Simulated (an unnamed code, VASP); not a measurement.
# CoSi2: VASP beside the unnamed code, part 2 of 2

Aim: how closely do two programs agree when they are given the same cell, functional and k mesh? The cell is taken from a series of runs on this material, whose earlier steps may have relaxed, scaled, displaced or heated it; both programs get it as it stands.

VASP 6.6.1 and the unnamed code.

So far: The starting structure; VASP: zone-centre phonons, PBEsol.

### 3. The unnamed code: zone-centre phonons, PBEsol

Level of this step: the unnamed code beside VASP: Kohn-Sham DFT, plane waves, PBEsol (unnamed code).

The unnamed code runs on its PAW soft_1 files.

The same cell, functional, mesh and smearing now go to the unnamed code, which takes its cutoff from its data sets.

The input, input.yaml:

```yaml
crystal:
  lattice:
    - [0.0, 2.626604104, 2.7359632736]
    - [2.626604104, 0.0, 2.7359632736]
    - [2.626604104, 2.626604104, 0.0]
  atoms:
    - { symbol: Si, position: [0.25, 0.25, 0.25] }
    - { symbol: Si, position: [0.75, 0.75, 0.75] }
    - { symbol: Co, position: [0.0, 0.0, 0.0] }
kpoints:
  mp_grid: { grid: [16, 16, 16] }
hamiltonian:
  xc: pbesol
  pseudopotentials: { kind: paw, paw: { folder: soft_1 }, xc_functional: pbe }
scf:
  occupations: { method: methfessel_paxton, width: 0.2 }
output:
  eigenvalues: true
phonons:
  method: dfpt
```

Started as:

```console
dft run input.yaml --threads 4 --pin off --max-ram 10240MiB --backend cpu --events-out ev --progress --plain --runs-dir out
```

Numbers of over 12 decimals in the logs are rounded to 6 here.

Output:

```text
zone centre: on kpoints.mp_grid the ground state, and the responses unless they are solved on pairs of k-points, stand on 621 of the mesh's 4096 k-points, reduced under 4 symmetry operations, with k and −k counted as one. Each operation leaves every solved displacement unchanged or reverses it
Engine: dft, x86_64-unknown-linux-gnu
Pseudopotentials: kind: paw
Pseudopotential: Si, paw, valence charge 4, recommended cutoff 420 eV (normal), soft_1/Si.paw
Pseudopotential: Co, paw, valence charge 17, recommended cutoff 420 eV (normal), soft_1/Co.paw
Functional definition: PBEsol
  exchange = pbesol_x
  correlation = pbesol_c
Crystal: 3 atoms, lattice volume = 37.751 Å³
Basis set: ecut = 420 eV, 741 PW (Γ), exchange–correlation on 54×54×54 points (8 copies of the dense FFT grid, shifted against one another)
Bands: 17, of which v1, the nominal top of the filled ones, is band 13 counted from 1 (12 counted from 0)
Symmetry: 16 space group operations
k-points: 621 of 4096 (irreducible under 4 space group operations, time reversal used)
Non-local potential: Si, projectors of the file, l = 0: 2, l = 1: 2, l = 2: 1
Non-local potential: Co, projectors of the file, l = 0: 3, l = 1: 2, l = 2: 3, l = 3: 1
PAW form: soft (Blöchl's): semilocal exchange-correlation on the pseudo side does not see the compensation charge
PAW frozen core: Si, regenerated for the run's functional, and the local potential with it (the file was generated under x = pbe(κ = 0.804, μ = 0.219515), c = pbe(β = 0.066725))
PAW frozen core: Co, regenerated for the run's functional, and the local potential with it (the file was generated under x = pbe(κ = 0.804, μ = 0.219515), c = pbe(β = 0.066725))
PAW one-centre angular grid: Si, 110 points (default); XC on 64 Gauss nodes
PAW one-centre angular grid: Co, 590 points (default); XC on 64 Gauss nodes
Initial density: superposition of atomic densities (chi_scale 0.1, normalization cell, long waves kept (reshape's long-wave potential 0.00 eV rms))
Initial wavefunctions: pseudopotential atomic-orbital guess
Functional: x = pbesol(κ = 0.804, μ = 0.123457), c = pbesol(β = 0.046)
SCF iter   1: F=—  HF=-6338.941744 eV  |F-HF|=—  |Δ(HF+E_count)|=         —  Δρ=1.38e-1  dr2=8.08e0  ethr=3.10e-3  ⟨swp⟩=5.1  Hψ=53720  notcnv=0
preconditioner: auto → Kerker (q_TF=auto, 2.547 Å⁻¹)  [metal: Δε(μ)=0.012 eV  Ē_g=8.845 eV  σ=0.200 eV  W_gap=0.05  n_scr=14 (ndim 8)  ℏωp=24.9 eV  f_vac=0.000  D(μ)=0.89/eV (n_scr^D=8)]
SCF iter   2: F=—  HF=-6338.199672 eV  |F-HF|=—  |Δ(HF+E_count)|=   7.42e-1  S|Δr|=    0.00e0  Δρ=5.92e-2  dr2=2.05e0  ethr=3.10e-3  ⟨swp⟩=2.6  Hψ=21735  notcnv=0  defer=113
SCF iter   3: F=—  HF=-6337.737478 eV  |F-HF|=—  |Δ(HF+E_count)|=   4.62e-1  S|Δr|=    0.00e0  Δρ=2.08e-2  dr2=2.29e-1  ethr=3.10e-3  ⟨swp⟩=2.1  Hψ=18348  notcnv=0  defer=113
SCF iter   4: F=—  HF=-6337.709972 eV  |F-HF|=—  |Δ(HF+E_count)|=   2.75e-2  S|Δr|=    0.00e0  Δρ=9.69e-3  dr2=2.57e-2  ethr=9.15e-4  ⟨swp⟩=1.1  Hψ=15564  notcnv=0  defer=108
SCF iter   5: F=—  HF=-6337.709082 eV  |F-HF|=—  |Δ(HF+E_count)|=   8.90e-4  S|Δr|=    0.00e0  Δρ=3.41e-3  dr2=5.61e-3  ethr=1.03e-4  ⟨swp⟩=1.1  Hψ=10844  notcnv=0  defer=102
SCF iter   6: F=—  HF=-6337.708320 eV  |F-HF|=—  |Δ(HF+E_count)|=   7.62e-4  S|Δr|=    0.00e0  Δρ=8.55e-4  dr2=4.64e-4  ethr=2.24e-5  ⟨swp⟩=1.0  Hψ=10541  notcnv=0  defer=102
SCF iter   7: F=—  HF=-6337.708309 eV  |F-HF|=—  |Δ(HF+E_count)|=   1.13e-5  S|Δr|=    0.00e0  Δρ=1.45e-4  dr2=1.30e-5  ethr=1.86e-6  ⟨swp⟩=2.2  Hψ=15676  notcnv=0  defer=102
SCF iter   8: F=—  HF=-6337.708309 eV  |F-HF|=—  |Δ(HF+E_count)|=   1.59e-7  S|Δr|=    0.00e0  Δρ=1.64e-5  dr2=1.68e-7  ethr=5.21e-8  ⟨swp⟩=2.1  Hψ=13186  notcnv=0  defer=102
SCF iter   9: F=—  HF=-6337.708309 eV  |F-HF|=—  |Δ(HF+E_count)|=   5.20e-7  S|Δr|=    0.00e0  Δρ=3.56e-6  dr2=3.68e-9  ethr=6.73e-10  ⟨swp⟩=2.0  Hψ=15344  notcnv=0  defer=102
SCF iter  10: F=—  HF=-6337.708309 eV  |F-HF|=—  |Δ(HF+E_count)|=  3.99e-10  S|Δr|=    0.00e0  Δρ=4.55e-7  dr2=6.11e-11  ethr=1.47e-11  ⟨swp⟩=2.5  Hψ=16162  notcnv=0  defer=102
SCF iter  11: F=-6337.708309 eV  HF=-6337.708309 eV  |F-HF|=0.00e0  |Δ(HF+E_count)|=  5.46e-12  S|Δr|=    0.00e0  Δρ=1.33e-7  dr2=5.96e-12  ethr=1.00e-12  ⟨swp⟩=6.7  Hψ=48014  notcnv=0
SCF 1 converged in 11 iterations: F = -6337.708309 eV  dr2 = 5.96e-12
  greatest PAW one-centre occupation: 1.000 electrons in one spin orbital (limit 2), on the Co atom at site 2 (counted from 0), in its partial waves of l = 1
DFPT response loops at Γ: preconditioner auto → Kerker (q_TF=auto, 2.547 Å⁻¹) (partly filled bands, converged f_vac=0.000); β = 1.00, the filter's whole step (`scf.mixing.beta` (0.50) is not read by the response loops under this deck's `scf.mixing.preconditioner`; to damp them name `kerker` or `kerker_dos`, under which they read `scf.mixing.beta`, and type it under 1.00, their step now; both keys bind the ground state too); Broyden in place of MSR1
SCF converged after 11 iterations
Stability not checked: this state was not tested for a lower state beside it, because cold or Methfessel-Paxton smearing, or corrected tetrahedra, fill the levels in a way that the test cannot read (fill_not_monotonic; see scf.lower_state_search)
Free energy (F): -6337.708309 eV
Harris-Foulkes:  -6337.708309 eV  (|F-HF|=0.00e0)
Internal energy: -6337.708845 eV  (E = F + TS)
E sigma→0 (E₀):  -6337.708443 eV
Entropy (-TS):   0.000536 eV (0.179 meV/atom)
Fermi energy:    13.035139 eV
--- Per-component energies (eV) ---
  E_band       = -279.724434
  E_kinetic    = 385.378009
  E_local      = -3890.391593  (includes V_loc(G=0)·N_el)
  E_nonlocal   = 481.034030
  E_hartree    = 1763.457397
  E_xc         = -208.595155
  E_vxc        = -220.899698  (∫ρ·V_xc dr)
  E_paw        = -2536.553521  (= ΣΔE_a)
  E_vpaw       = -561.760141  (= ΣTr[D̂ρ^β])
  E_aug_tail   = 0.000029  (compensation charges beyond the density's cutoff)
  E_ewald      = -2332.289582
  E_core_change = 0.251541  (= ΣΔE_core)
  E_smearing   = 0.000536  (= −TS)
  E_closure    = 0.000000  (closes the sum)
  Σ components = -6337.708309   (vs F -6337.708309, Δ=0.00e0)
--- Band table (eV; the first three rows and the last of 621) ---
  k-point 0: bands = [... 9 lower, 11.1858, 14.0093, 16.1525, 16.3796, 16.3796, 16.6233, 16.6233, 16.9283]
  k-point 1: bands = [... 9 lower, 11.1663, 14.0568, 15.3128, 15.9363, 15.9739, 17.0502, 17.1039, 17.7684]
  k-point 2: bands = [... 9 lower, 11.1157, 13.7594, 14.8285, 15.3641, 15.4152, 17.2239, 17.6173, 18.0409]
  k-point 620: bands = [... 9 lower, 10.9595, 10.9967, 10.9967, 11.7187, 14.9185, 16.0700, 21.5916, 22.9141]
--- Phonons (Γ-DFPT): 4 representative perturbations + reference, on 621 of 4096 k-points (Σ response iterations 12) ---
  k mesh reduced under 4 symmetry operations, with k and −k counted as one. Each operation leaves every solved displacement unchanged or reverses it
  ASR residual: 4.926e-5 → 0.000e0 eV/Å²; symmetrization residual: 9.308e-7 eV/Å²
  ASR residual per site (eV/Å²): 2.47e-5 2.47e-5 4.93e-5
  Γ frequencies (cm⁻¹): 0.00 0.00 0.00 309.50 337.07 338.60 338.60 352.30 352.30
  non-analytic LO–TO correction: not included (Born effective charges unavailable; polar crystals: no LO–TO splitting at Γ)
```

The job ended after 100 s (4 threads of Intel Xeon at 2.50GHz (Skylake/Cascade Lake), shared host; peak memory 1.4 GiB).

Reading the cycles: dr2 is the Hartree energy of the density residual (eV), the measure of convergence; HF is the Harris–Foulkes estimate of the energy, which meets the free energy F at convergence.

### 4. Side by side

Known differences besides the potentials themselves: the data sets hold 25 valence electrons in the unnamed code (on its PAW soft_1 files) and 17 in VASP; the cutoff is 420 eV in the unnamed code and 600 eV in VASP; the unnamed code makes its cores anew for this functional, VASP keeps those of its PBE data sets. Total energies have different zeros and are not compared.

Compared:

| quantity | unnamed code | VASP | difference |
| --- | --- | --- | --- |
| optical mode 1 (cm⁻¹) | 309.5 | 310.1 | -0.20 % |
| optical mode 2 (cm⁻¹) | 337.1 | 339.5 | -0.72 % |
| optical mode 3 to 4 (cm⁻¹) | 338.6 | 340.6 | -0.59 % |
| optical mode 5 to 6 (cm⁻¹) | 352.3 | 353.2 | -0.26 % |

Modes are paired by rising frequency, not by their patterns, so a pair may set unlike modes beside each other; they are those without the splitting of longitudinal modes.

### 5. What came out

```
r.m.s. difference of the optical zone-centre modes, each program's sorted by frequency (zone-centre phonons, PBEsol) : 1.6 cm⁻¹
difference in optical mode 2 (zone-centre phonons, PBEsol)                                                           : -0.7 %
```

The r.m.s. difference of the optical zone-centre modes, each program's sorted by frequency is 1.6 cm⁻¹ (zone-centre phonons, PBEsol). The data sets hold unlike numbers of valence electrons (25 in the unnamed code and 17 in VASP), so part of the differences may come from the potentials. Among the rows given in per cent, the largest difference of the zone-centre phonons, PBEsol pair is in optical mode 2, -0.7 %. How closely two codes agree says nothing of how well the functional describes the real material.

[Lines on the potential files, build, host, timing and source positions are cut from VASP's logs without a mark.]

[Logs are printed without paths, hosts, clocks, repeated set-up lines and the standing remarks that a program may print on its own settings, such as how far it seeks lower states.]

[Hosts, paths, dates, database ids (printed as entryN), source tags and the programs' standing remarks are cut or masked in the printed files.]

[VASP runs that did not converge can be left out without a line of their own.]
